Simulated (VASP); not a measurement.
# ZnNi (P4/mmm) in VASP: electric field gradients with PBE

Aim: the electric field gradients of ZnNi with PBE.

Everything below comes from runs of VASP 6.6.1. Logs are shortened: lines on timing, memory, paths and dates and some standing lists are left out, and cuts for length are marked.

## 1. The structure

Symmetry: P4/mmm, No. 123, tetragonal system. The conventional cell has a = 2.754 Å, b = 2.754 Å, c = 3.214 Å, α = 90.00°, β = 90.00°, γ = 90.00°. Around Zn (site symmetry 4/mmm) lie 8 Ni at 2.52 Å and 4 Zn at 2.75 Å. Ni (site symmetry 4/mmm) has 8 Zn at 2.52 Å and 4 Ni at 2.75 Å as nearest neighbours.

## 2. Electric field gradients, PBE

File INCAR:

```
SYSTEM = ZnNi
PREC = Accurate
ENCUT = 520
EDIFF = 1E-8
ISMEAR = -1
SIGMA = 0.05
LREAL = .False.
LASPH = .True.
NELM = 100
ALGO = Normal
ISIF = 2
LWAVE = .False.
LCHARG = .False.
GGA = PE
LEFG = .True.
NBANDS = 18
```

File KPOINTS:

```
Automatic mesh
0
Gamma
  15 15 13
  0 0 0
```

File POSCAR:

```
ZnNi
1.0
    2.7541809127      0.0000000000      0.0000000000
    0.0000000000      2.7541809127      0.0000000000
    0.0000000000      0.0000000000      3.2140000000
Zn Ni
1 1
Direct
    0.5000000000      0.5000000000      0.5000000000
    0.0000000000      0.0000000000      0.0000000000
```

Potentials or basis: VASP PAW PBE potentials, release 64 (Zn, Ni).

Launch:

```console
> cat potpaw_PBE.64/Zn/POTCAR potpaw_PBE.64/Ni/POTCAR > POTCAR
> mpirun -np 1 vasp_std > vasp.out
```

OUTCAR:

```text
SYSTEM = ZnNi
   PREC = Accurate
   ENCUT = 520
   EDIFF = 1E-8
   ISMEAR = -1
   LREAL = .False.
   LASPH = .True.
   NELM = 100
   ISIF = 2
   GGA = PE

 ion  position               nearest neighbor table
   1  0.500  0.500  0.500-   2 2.52   2 2.52   2 2.52   2 2.52   2 2.52   2 2.52   2 2.52   2 2.52

   2  0.000  0.000  0.000-   1 2.52   1 2.52   1 2.52   1 2.52   1 2.52   1 2.52   1 2.52   1 2.52

  LATTYP: Found a simple tetragonal cell.
 ALAT       =     2.7541809127
 C/A-ratio  =     1.1669531167

  Lattice vectors:

 A1 = (   2.7541809127,   0.0000000000,   0.0000000000)
 A2 = (   0.0000000000,   2.7541809127,   0.0000000000)
 A3 = (   0.0000000000,   0.0000000000,   3.2140000000)

Analysis of symmetry for initial positions (statically):
=====================================================================
 Subroutine PRICEL returns:
 Original cell was already a primitive cell.

 Routine SETGRP: Setting up the symmetry group for a
 simple tetragonal supercell.

 Subroutine GETGRP returns: Found 16 space group operations
 (whereof 16 operations were pure point group operations)
 out of a pool of 16 trial point group operations.

The static configuration has the point symmetry D_4h.

Analysis of symmetry for dynamics (positions and initial velocities):
=====================================================================
 Subroutine PRICEL returns:
 Original cell was already a primitive cell.

 Routine SETGRP: Setting up the symmetry group for a
 simple tetragonal supercell.

 Subroutine GETGRP returns: Found 16 space group operations
 (whereof 16 operations were pure point group operations)
 out of a pool of 16 trial point group operations.

The dynamic configuration has the point symmetry D_4h.

 Subroutine INISYM returns: Found 16 space group operations
 (whereof 16 operations are pure point group operations),
 and found     1 'primitive' translations

----------------------------------------------------------------------------------------

                                     Primitive cell

  volume of cell :      24.3798

[... 122 lines left out ...]
 maximum number of plane-waves:       672
   NGX = 11   NGY = 11   NGZ = 11

 number of electron      21.9999996 magnetization

 Free energy of the ion-electron system (eV)
  ---------------------------------------------------
  ext. energy  EPLUGINS =         0.00000000
  ---------------------------------------------------
  free energy    TOTEN  =        -7.08645185 eV

  energy without entropy =       -7.08039067  energy(sigma->0) =       -7.08342126

 E-fermi :   5.9871     XC(G=0): -12.6626

 val. band max:        5.9466926058   @ k =   0.3333   0.3333   0.3846
 cond. band min:       5.9909638979   @ k =   0.4000   0.4000   0.2308
 fundamental gap:      0.0442712922
 Fermi energy:         5.9871495562

 k-point     1 :       0.0000    0.0000    0.0000
  band No.  band energies     occupation
      1      -4.0019      2.00000
      2      -1.6370      2.00000
      3      -1.5503      2.00000
      4      -0.8255      2.00000
      5      -0.8255      2.00000
      6      -0.6746      2.00000
[... 481 lines left out ...]
      5      -0.9256      2.00000
      6      -0.3130      2.00000
[... 10 lines left out ...]
     17      21.5584      0.00000
     18      22.2712      0.00000

 [... further k-points ...]

------------------------ aborting loop because EDIFF is reached ----------------------------------------

  FORCE on cell =-STRESS in cart. coord.  units (eV):
  Direction    XX          YY          ZZ          XY          YZ          ZX
  --------------------------------------------------------------------------------------
  -------------------------------------------------------------------------------------
  Total       -0.1981182     -0.1981182      0.0071970      0.0000000      0.0000000      0.0000000
  in kB      -13.0197978    -13.0197978      0.4729672      0.0000000      0.0000000      0.0000000
  external PRESSURE =      -8.5222095 kB  Pullay stress =       0.0000000 kB

 VOLUME and BASIS-vectors are now :
 -----------------------------------------------------------------------------
  energy-cutoff  :      520.00
  volume of cell :       24.38
      direct lattice vectors                 reciprocal lattice vectors
     2.754180913  0.000000000  0.000000000     0.363084355  0.000000000  0.000000000
     0.000000000  2.754180913  0.000000000     0.000000000  0.363084355  0.000000000
     0.000000000  0.000000000  3.214000000     0.000000000  0.000000000  0.311138768

 POSITION                                       TOTAL-FORCE (eV/Angst)
 -----------------------------------------------------------------------------------
      1.37709      1.37709      1.60700         0.000000      0.000000      0.000000
      0.00000      0.00000      0.00000         0.000000      0.000000      0.000000
 -----------------------------------------------------------------------------------
    total drift:                               -0.000000      0.000000      0.000000

  FREE ENERGIE OF THE ION-ELECTRON SYSTEM (eV)
  ---------------------------------------------------
  free  energy   TOTEN  =        -7.0864518536 eV

  energy  without entropy=       -7.0803906709  energy(sigma->0) =       -7.08342126

 Electric field gradients (V/A^2)
---------------------------------------------------------------------
 ion       V_xx      V_yy      V_zz      V_xy      V_xz      V_yz
---------------------------------------------------------------------
   1       5.161     5.161   -10.323    -0.000     0.000    -0.000
   2      -3.446    -3.446     6.891     0.000     0.000     0.000
---------------------------------------------------------------------

 Electric field gradients after diagonalization (V/A^2)
 (convention: |V_zz| > |V_xx| > |V_yy|)
----------------------------------------------------------------------
 ion       V_xx      V_yy      V_zz     asymmetry (V_yy - V_xx)/ V_zz
----------------------------------------------------------------------
   1       5.161     5.161   -10.323       0.000
   2      -3.446    -3.446     6.891       0.000
----------------------------------------------------------------------

           NMR quadrupolar parameters

 Cq : quadrupolar parameter    Cq=e*Q*V_zz/h
 eta: asymmetry parameters     (V_yy - V_xx)/ V_zz
 Q  : nuclear electric quadrupole moment in mb (millibarn)
----------------------------------------------------------------------
 ion       Cq(MHz)       eta       Q (mb)
----------------------------------------------------------------------
   1      -0.025       0.000       1.000
   2       0.017       0.000       1.000
----------------------------------------------------------------------
```

Run time: 52 s. Hardware: 1 thread of Intel Xeon Platinum 8375C at 2.90GHz (Ice Lake), shared host; peak memory 0.22 GiB.

What came out:

```yaml
Free_energy: -7.0865 eV
Pressure: -0.9 GPa
Band_gap_on_the_k_mesh: none (metal or under the smearing width)
```

Stress tensor (GPa, compression positive):
```
-1.30  0.00  0.00
 0.00 -1.30  0.00
 0.00  0.00  0.05
```

Electric field gradients, principal values (V/Å²):
```csv
atom,Vxx,Vyy,Vzz
1 Zn,5.161,5.161,-10.323
2 Ni,-3.446,-3.446,6.891
```
